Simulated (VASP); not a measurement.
# LiInIr (P-6m2) in VASP: further runs, part 2 of 2

VASP 6.6.1.

## (3) Single point, PBEsol (strain +0.1125 x Voigt [1, 1, 0, 0, 0, 0])

Contents of INCAR:

```
  PREC = Accurate
  ENCUT = 520
  EDIFF = 1E-6
  ISMEAR = 0
  SIGMA = 0.15
  LREAL = False
  LASPH = True
  NELM = 80
  ALGO = Fast
  ISIF = 2
  LWAVE = False
  LCHARG = False
  GGA = PS
  NBANDS = 20
```

Contents of KPOINTS:

```
regular mesh
0
Gamma
  12 12 16
```

Contents of POSCAR:

```
LiInIr
1.0
    4.7597982179      0.0000000000      0.0000000000
   -2.3798991090      4.1221061736      0.0000000000
    0.0000000000      0.0000000000      2.8774771593
Li In Ir
1 1 1
Direct
    0.0000000000      0.0000000000      0.0000000000
    0.3333333333      0.6666666667      0.5000000000
    0.6666666667      0.3333333333      0.0000000000
```

Potentials or basis: VASP PAW PBE potentials, release 64 (Li_sv, In_d, Ir).

Launch:

```bash
cat potpaw_PBE.64/Li_sv/POTCAR potpaw_PBE.64/In_d/POTCAR potpaw_PBE.64/Ir/POTCAR > POTCAR
mpirun -np 1 vasp_std > vasp.out
```

OUTCAR:

```text
PREC = Accurate
   ENCUT = 520
   EDIFF = 1E-6
   ISMEAR = 0
   LREAL = False
   LASPH = True
   NELM = 80
   ISIF = 2
   GGA = PS

 ion  position               nearest neighbor table
   1  0.000  0.000  0.000-   3 2.75   3 2.75   3 2.75   2 3.10   2 3.10   2 3.10   2 3.10   2 3.10
                             2 3.10
   2  0.333  0.667  0.500-   3 3.10   3 3.10   3 3.10   3 3.10   1 3.10   1 3.10   1 3.10   1 3.10
                             1 3.10   1 3.10   3 3.10   3 3.10
   3  0.667  0.333  0.000-   1 2.75   1 2.75   1 2.75   2 3.10   2 3.10   2 3.10   2 3.10   2 3.10
                             2 3.10

  LATTYP: Found a hexagonal cell.
 ALAT       =     4.7597982179
 C/A-ratio  =     0.6045376353

  Lattice vectors:

 A1 = (   4.7597982179,   0.0000000000,   0.0000000000)
 A2 = (  -2.3798991090,   4.1221061736,   0.0000000000)
 A3 = (   0.0000000000,   0.0000000000,   2.8774771593)

Analysis of symmetry for initial positions (statically):
=====================================================================
 Subroutine PRICEL returns:
 Original cell was already a primitive cell.

 Routine SETGRP: Setting up the symmetry group for a
[... 170 lines left out ...]
  energy without entropy =      -14.51114916  energy(sigma->0) =      -14.52757027

 E-fermi :   5.5384     XC(G=0): -10.6484

 val. band max:        5.5339268484   @ k =   0.2500   0.1667   0.3125
 cond. band min:       5.5447888080   @ k =   0.3333   0.3333   0.0000
 fundamental gap:      0.0108619596
 Fermi energy:         5.5384210065

 k-point     1 :       0.0000    0.0000    0.0000
  band No.  band energies     occupation
      1     -39.6018      2.00000
      2      -9.2017      2.00000
      3      -8.5794      2.00000
      4      -8.5794      2.00000
      5      -8.4256      2.00000
      6      -8.4256      2.00000
[... 541 lines left out ...]
     19      15.8442      0.00000
     20      17.9974      0.00000

 [... further k-points ...]

------------------------ aborting loop because EDIFF is reached ----------------------------------------

  FORCE on cell =-STRESS in cart. coord.  units (eV):
  Direction    XX          YY          ZZ          XY          YZ          ZX
  --------------------------------------------------------------------------------------
  -------------------------------------------------------------------------------------
  Total       -5.8362358     -5.8362358     -4.3091578      0.0000000     -0.0000000      0.0000000
  in kB     -165.6242058   -165.6242058   -122.2878710      0.0000000     -0.0000000      0.0000000
  external PRESSURE =    -151.1787609 kB  Pullay stress =       0.0000000 kB

 VOLUME and BASIS-vectors are now :
 -----------------------------------------------------------------------------
  energy-cutoff  :      520.00
  volume of cell :       56.46
      direct lattice vectors                 reciprocal lattice vectors
     4.759798218  0.000000000  0.000000000     0.210092940  0.121297215  0.000000000
    -2.379899109  4.122106174  0.000000000     0.000000000  0.242594431  0.000000000
     0.000000000  0.000000000  2.877477159     0.000000000  0.000000000  0.347526651

 POSITION                                       TOTAL-FORCE (eV/Angst)
 -----------------------------------------------------------------------------------
      0.00000      0.00000      0.00000         0.000000      0.000000      0.000000
     -0.00000      2.74807      1.43874        -0.000000     -0.000000      0.000000
      2.37990      1.37404      0.00000        -0.000000      0.000000      0.000000
 -----------------------------------------------------------------------------------
    total drift:                               -0.000000      0.000000     -0.000000

  FREE ENERGIE OF THE ION-ELECTRON SYSTEM (eV)
  ---------------------------------------------------
  free  energy   TOTEN  =       -14.5439913771 eV

  energy  without entropy=      -14.5111491580  energy(sigma->0) =      -14.52757027
```

It took 4.5 min on 1 thread of Intel Xeon Platinum 8259CL at 2.50GHz (Skylake/Cascade Lake), shared host; peak memory 0.34 GiB.

What came out:

```yaml
Free_energy: -14.5440 eV
Band_gap_on_the_k_mesh: zero (an odd number of electrons rules out a gap without spin polarisation)
```

Levels at points of the mesh, in eV from the Fermi level:
| k point | band 8 | band 9 | band 10 | band 11 | band 12 | band 13 | band 14 | band 15 | band 16 | band 17 |
| --- | --- | --- | --- | --- | --- | --- | --- | --- | --- | --- |
| (0.00, 0.00, 0.00) | -3.33 | -2.81 | -2.81 | 0.03 | 0.03 | 2.00 | 2.03 | 2.03 | 4.33 | 4.33 |
| (0.50, 0.00, 0.00) | -4.88 | -2.89 | -1.69 | -1.63 | -0.94 | -0.07 | 0.03 | 3.17 | 9.01 | 9.19 |
| (0.00, 0.00, 0.50) | -3.34 | -2.47 | -2.47 | -1.30 | -1.30 | 2.06 | 5.06 | 5.06 | 5.79 | 6.01 |
| (0.50, 0.00, 0.50) | -2.93 | -2.77 | -1.00 | -0.96 | -0.71 | -0.04 | 1.64 | 3.85 | 4.45 | 4.50 |

Caveat: the cell differs from its parent crystal (strain +0.1125 x Voigt [1, 1, 0, 0, 0, 0]); the cutoff is under 1.25 times the usual one of these potentials, so pressure, stress and relaxed cells hold a basis-set (Pulay) error; the PAW data sets were made with another functional, which shifts forces and pressure a little; spin-orbit coupling is left out, which moves the levels of the heavy elements.

## (4) Single point, PBEsol (strain +0.1312 x Voigt [1, 1, 0, 0, 0, 0])

Contents of INCAR:

```
SYSTEM = LiInIr
PREC = Accurate
ENCUT = 520
EDIFF = 1E-6
ISMEAR = 0
SIGMA = 0.15
LREAL = .FALSE.
LASPH = .TRUE.
NELM = 60
ALGO = Fast
ISIF = 2
LWAVE = .FALSE.
LCHARG = .FALSE.
GGA = PS
NBANDS = 20
```

Contents of KPOINTS:

```
Automatic mesh
0
G
  12 12 16
  0 0 0
```

Contents of POSCAR:

```
LiInIr
1.0
    4.8398056127      0.0000000000      0.0000000000
   -2.4199028063      4.1913946100      0.0000000000
    0.0000000000      0.0000000000      2.8774771593
Li In Ir
1 1 1
Direct
    0.0000000000      0.0000000000      0.0000000000
    0.3333333333      0.6666666667      0.5000000000
    0.6666666667      0.3333333333      0.0000000000
```

Potentials or basis: VASP PAW PBE potentials, release 64 (Li_sv, In_d, Ir).

Launch:

```bash
cat potpaw_PBE.64/Li_sv/POTCAR potpaw_PBE.64/In_d/POTCAR potpaw_PBE.64/Ir/POTCAR > POTCAR
mpirun -np 1 vasp_std > vasp.out
```

OUTCAR:

```text
SYSTEM = LiInIr
   PREC = Accurate
   ENCUT = 520
   EDIFF = 1E-6
   ISMEAR = 0
   LREAL = .FALSE.
   LASPH = .TRUE.
   NELM = 60
   ISIF = 2
   GGA = PS

 ion  position               nearest neighbor table
   1  0.000  0.000  0.000-   3 2.79   3 2.79   3 2.79   2 3.14   2 3.14   2 3.14   2 3.14   2 3.14
                             2 3.14
   2  0.333  0.667  0.500-   1 3.14   1 3.14   3 3.14   3 3.14   3 3.14   3 3.14   1 3.14   1 3.14
                             1 3.14   1 3.14   3 3.14   3 3.14
   3  0.667  0.333  0.000-   1 2.79   1 2.79   1 2.79   2 3.14   2 3.14   2 3.14   2 3.14   2 3.14
                             2 3.14

  LATTYP: Found a hexagonal cell.
 ALAT       =     4.8398056127
 C/A-ratio  =     0.5945439527

  Lattice vectors:

 A1 = (   4.8398056127,   0.0000000000,   0.0000000000)
 A2 = (  -2.4199028063,   4.1913946100,   0.0000000000)
 A3 = (   0.0000000000,   0.0000000000,   2.8774771593)

Analysis of symmetry for initial positions (statically):
=====================================================================
 Subroutine PRICEL returns:
 Original cell was already a primitive cell.

 Routine SETGRP: Setting up the symmetry group for a
 hexagonal supercell.

 Subroutine GETGRP returns: Found 12 space group operations
 (whereof 12 operations were pure point group operations)
 out of a pool of 24 trial point group operations.

The static configuration has the point symmetry D_3h.

Analysis of symmetry for dynamics (positions and initial velocities):
=====================================================================
 Subroutine PRICEL returns:
 Original cell was already a primitive cell.

 Routine SETGRP: Setting up the symmetry group for a
 hexagonal supercell.

 Subroutine GETGRP returns: Found 12 space group operations
[... 120 lines left out ...]
   ISMEAR =     0;   SIGMA  =   0.15  broadening in eV -4-tet -1-fermi 0-gaus
   EFERMI_NEDOS =   21; number of points for ismear=-14 and -15
   IALGO  =     68    algorithm
   IMIX   =      4    mixing-type and parameters
     AMIX     =   0.40;   BMIX     =  1.00
     AMIX_MAG =   1.60;   BMIX_MAG =  1.00
  volume/ion in A,a.u.               =      19.46       131.30
  Fermi-wavevector in a.u.,A,eV,Ry     =   1.234020  2.331959 20.719011  1.522804
  Thomas-Fermi vector in A             =   2.368727
   LORBIT       =      0    0 simple, 1 ext, 2 COOP (PROOUT), +10 PAW based schemes
   GGA     = PS    functional components
   LHFCALC =     F    Hartree Fock is set to
   AEXX    =    0.0000 exact exchange contribution
   IVDW    =     0    specifies the selected vdW correction
   LEPSILON=     F    determine dielectric tensor
   LRPA    =     F    only Hartree local field effects (RPA)
 non-spin polarized calculation
 RMM-DIIS sequential band-by-band and
 Gauss-broadening in eV      SIGMA  =   0.15
  energy-cutoff  :      520.00
  volume of cell :       58.37
 maximum number of plane-waves:      1596
 NGX is ok and might be reduce to    36
   NGX = 17   NGY = 17   NGZ = 11

 number of electron      25.0000001 magnetization

 Free energy of the ion-electron system (eV)
  ---------------------------------------------------
  ext. energy  EPLUGINS =         0.00000000
  ---------------------------------------------------
  free energy    TOTEN  =       -14.34204122 eV

  energy without entropy =      -14.30770452  energy(sigma->0) =      -14.32487287

 E-fermi :   5.2488     XC(G=0): -10.4889

 val. band max:        5.2478932692   @ k =   0.2500   0.0833   0.0000
 cond. band min:       5.2523273653   @ k =   0.1667   0.1667   0.0000
 fundamental gap:      0.0044340961
 Fermi energy:         5.2488307487

 k-point     1 :       0.0000    0.0000    0.0000
  band No.  band energies     occupation
      1     -40.0018      2.00000
      2      -9.5033      2.00000
      3      -8.8826      2.00000
      4      -8.8826      2.00000
      5      -8.7284      2.00000
      6      -8.7284      2.00000
[... 541 lines left out ...]
     19      15.4616      0.00000
     20      17.2623      0.00000

 [... further k-points ...]

------------------------ aborting loop because EDIFF is reached ----------------------------------------

  FORCE on cell =-STRESS in cart. coord.  units (eV):
  Direction    XX          YY          ZZ          XY          YZ          ZX
  --------------------------------------------------------------------------------------
  -------------------------------------------------------------------------------------
  Total       -6.3339260     -6.3339260     -4.8097245     -0.0000000      0.0000000      0.0000000
  in kB     -173.8542108   -173.8542108   -132.0177800     -0.0000000      0.0000000      0.0000000
  external PRESSURE =    -159.9087339 kB  Pullay stress =       0.0000000 kB

 VOLUME and BASIS-vectors are now :
 -----------------------------------------------------------------------------
  energy-cutoff  :      520.00
  volume of cell :       58.37
      direct lattice vectors                 reciprocal lattice vectors
     4.839805613  0.000000000  0.000000000     0.206619869  0.119292037  0.000000000
    -2.419902806  4.191394610  0.000000000     0.000000000  0.238584074  0.000000000
     0.000000000  0.000000000  2.877477159     0.000000000  0.000000000  0.347526651

 POSITION                                       TOTAL-FORCE (eV/Angst)
 -----------------------------------------------------------------------------------
      0.00000      0.00000      0.00000         0.000000     -0.000000      0.000000
     -0.00000      2.79426      1.43874         0.000000      0.000000      0.000000
      2.41990      1.39713      0.00000        -0.000000      0.000000      0.000000
 -----------------------------------------------------------------------------------
    total drift:                                0.000000     -0.000000     -0.000000

  FREE ENERGIE OF THE ION-ELECTRON SYSTEM (eV)
  ---------------------------------------------------
  free  energy   TOTEN  =       -14.3420412214 eV

  energy  without entropy=      -14.3077045151  energy(sigma->0) =      -14.32487287
```

OSZICAR:

```text
N       E                     dE             d eps       ncg     rms          rms(c)
DAV:   1     0.191343391987E+03    0.19134E+03   -0.10871E+04  6840   0.144E+03
DAV:   2     0.185864441564E+00   -0.19116E+03   -0.18211E+03  6852   0.364E+02
DAV:   3    -0.142731137285E+02   -0.14459E+02   -0.14124E+02  7924   0.108E+02
[... 13 lines left out ...]
RMM:  17    -0.143420333379E+02   -0.42961E-05   -0.42970E-05 11192   0.407E-02    0.157E-03
RMM:  18    -0.143420366576E+02   -0.33196E-05   -0.36428E-05 10749   0.330E-02    0.249E-03
RMM:  19    -0.143420388453E+02   -0.21877E-05   -0.19467E-05 10009   0.268E-02    0.294E-03
RMM:  20    -0.143420404274E+02   -0.15821E-05   -0.17022E-05  9471   0.212E-02    0.280E-03
RMM:  21    -0.143420412214E+02   -0.79392E-06   -0.90575E-06  9034   0.178E-02
   1 F= -.14342041E+02 E0= -.14324873E+02  d E =-.343367E-01
```

stdout:

```text
POSCAR found type information on POSCAR LiInIr
 POSCAR found :  3 types and       3 ions
 scaLAPACK will be used
 -----------------------------------------------------------------------------
|                                                                             |
|                                                                             |
|     You enforced a specific xc type in the INCAR file but a different       |
|     I HOPE YOU KNOW WHAT YOU ARE DOING!                                     |
|                                                                             |
 -----------------------------------------------------------------------------

 LDA part: xc-table for (Slater+PW92), standard interpolation
 POSCAR, INCAR and KPOINTS ok, starting setup
 FFT: planning ... GRIDC
 FFT: planning ... GRID_SOFT
 FFT: planning ... GRID
 WAVECAR not read
 entering main loop
WARNING in EDDRMM: call to ZHEGV failed, returncode =   8  4     14
WARNING in EDDRMM: call to ZHEGV failed, returncode =   8  4      8
WARNING in EDDRMM: call to ZHEGV failed, returncode =   8  4     14
WARNING in EDDRMM: call to ZHEGV failed, returncode =   8  4     12
WARNING in EDDRMM: call to ZHEGV failed, returncode =   6  3     12
WARNING in EDDRMM: call to ZHEGV failed, returncode =   6  3     17
WARNING in EDDRMM: call to ZHEGV failed, returncode =   8  4      2
WARNING in EDDRMM: call to ZHEGV failed, returncode =   6  3      7
WARNING in EDDRMM: call to ZHEGV failed, returncode =   8  4      5
WARNING in EDDRMM: call to ZHEGV failed, returncode =   8  4      3
```

Wall time 4.3 min (1 thread of Intel Xeon Platinum 8259CL at 2.50GHz (Skylake/Cascade Lake), shared host); peak memory 0.34 GiB.

Results:

* Free energy: -14.3420 eV
* Band gap on the k mesh: zero (an odd number of electrons rules out a gap without spin polarisation)

Levels at points of the mesh, in eV from the Fermi level:
| k point | band 8 | band 9 | band 10 | band 11 | band 12 | band 13 | band 14 | band 15 | band 16 | band 17 |
| --- | --- | --- | --- | --- | --- | --- | --- | --- | --- | --- |
| (0.00, 0.00, 0.00) | -3.34 | -2.72 | -2.72 | 0.05 | 0.05 | 1.67 | 1.90 | 1.90 | 4.10 | 4.10 |
| (0.50, 0.00, 0.00) | -4.83 | -2.86 | -1.67 | -1.61 | -0.94 | -0.03 | 0.05 | 2.90 | 8.68 | 8.81 |
| (0.00, 0.00, 0.50) | -3.20 | -2.45 | -2.45 | -1.24 | -1.24 | 1.96 | 4.96 | 4.96 | 5.53 | 5.82 |
| (0.50, 0.00, 0.50) | -2.80 | -2.71 | -0.98 | -0.93 | -0.65 | -0.05 | 1.51 | 3.83 | 4.38 | 4.42 |

Caveat: the cell differs from its parent crystal (strain +0.1312 x Voigt [1, 1, 0, 0, 0, 0]); the cutoff is under 1.25 times the usual one of these potentials, so pressure, stress and relaxed cells hold a basis-set (Pulay) error; the PAW data sets were made with another functional, which shifts forces and pressure a little; spin-orbit coupling is left out, which moves the levels of the heavy elements.

## (5) Single point, PBEsol (strain +0.1500 x Voigt [1, 1, 0, 0, 0, 0])

Contents of INCAR:

```
PREC     = Accurate       # precision mode
ENCUT    = 520            # plane-wave cutoff, eV
EDIFF    = 1E-6           # SCF threshold, eV
ISMEAR   = 0              # smearing method
SIGMA    = 0.15           # smearing width, eV
LREAL    = F              # projectors in reciprocal space
LASPH    = T              # aspherical terms in the spheres
NELM     = 60             # most SCF steps
ALGO     = Fast           # electronic algorithm
ISIF     = 2              # what is computed and relaxed
LWAVE    = F              # write WAVECAR
LCHARG   = F              # write CHGCAR
GGA      = PS             # functional
NBANDS   = 20             # bands
```

Contents of KPOINTS:

```
Automatic mesh
0
Gamma
  12 12 16
```

Contents of POSCAR:

```
LiInIr
1.0
    4.9202408545      0.0000000000      0.0000000000
   -2.4601204272      4.2610535727      0.0000000000
    0.0000000000      0.0000000000      2.8774771593
Li In Ir
1 1 1
Direct
    0.0000000000      0.0000000000      0.0000000000
    0.3333333333      0.6666666667      0.5000000000
    0.6666666667      0.3333333333      0.0000000000
```

Launch:

```bash
cat potpaw_PBE.64/Li_sv/POTCAR potpaw_PBE.64/In_d/POTCAR potpaw_PBE.64/Ir/POTCAR > POTCAR
mpirun -np 1 vasp_std > vasp.out
```

Wall time 5.5 min (1 thread of Intel Xeon Platinum 8259CL at 2.50GHz (Skylake/Cascade Lake), shared host); peak memory 0.37 GiB.

The run converged. Its results:

```
Free energy            : -14.1275 eV
Band gap on the k mesh : zero (an odd number of electrons rules out a gap without spin polarisation)
```

Levels at points of the mesh, in eV from the Fermi level:
```
           k point  band 8  band 9  band 10  band 11  band 12  band 13  band 14  band 15  band 16  band 17
(0.00, 0.00, 0.00)   -3.35   -2.64    -2.64     0.07     0.07     1.36     1.77     1.77     3.88     3.88
(0.50, 0.00, 0.00)   -4.77   -2.84    -1.64    -1.59    -0.93     0.00     0.07     2.65     8.37     8.43
(0.00, 0.00, 0.50)   -3.08   -2.42    -2.42    -1.18    -1.18     1.87     4.87     4.87     5.28     5.65
(0.50, 0.00, 0.50)   -2.68   -2.65    -0.95    -0.89    -0.60    -0.06     1.40     3.81     4.27     4.38
```

Caveat: the cell differs from its parent crystal (strain +0.1500 x Voigt [1, 1, 0, 0, 0, 0]); the cutoff is under 1.25 times the usual one of these potentials, so pressure, stress and relaxed cells hold a basis-set (Pulay) error; the PAW data sets were made with another functional, which shifts forces and pressure a little; spin-orbit coupling is left out, which moves the levels of the heavy elements.

## (6) Summary

| cell | gap on the mesh (eV) |
| --- | --- |
| a = 3.797, b = 3.797, c = 2.877 Å, angles 90.0, 90.0, 120.0°, 3 atoms | none |
| a = 4.760, b = 4.760, c = 2.877 Å, angles 90.0, 90.0, 120.0°, 3 atoms | none |
| a = 4.840, b = 4.840, c = 2.877 Å, angles 90.0, 90.0, 120.0°, 3 atoms | none |
| a = 4.920, b = 4.920, c = 2.877 Å, angles 90.0, 90.0, 120.0°, 3 atoms | none |

Alike in all rows: task single point; level PBEsol; potentials or basis VASP PAW PBE potentials, release 64 (Li_sv, In_d, Ir); no spin polarisation; k mesh 12 × 12 × 16; cutoff (eV) 520; smearing gaussian 0.15 eV.

Caveats: the cutoff is under 1.25 times the usual one of these potentials, so pressure, stress and relaxed cells hold a basis-set (Pulay) error; the PAW data sets were made with another functional, which shifts forces and pressure a little; spin-orbit coupling is left out, which moves the levels of the heavy elements.

Absolute energies hang on the potentials; compare differences alone.
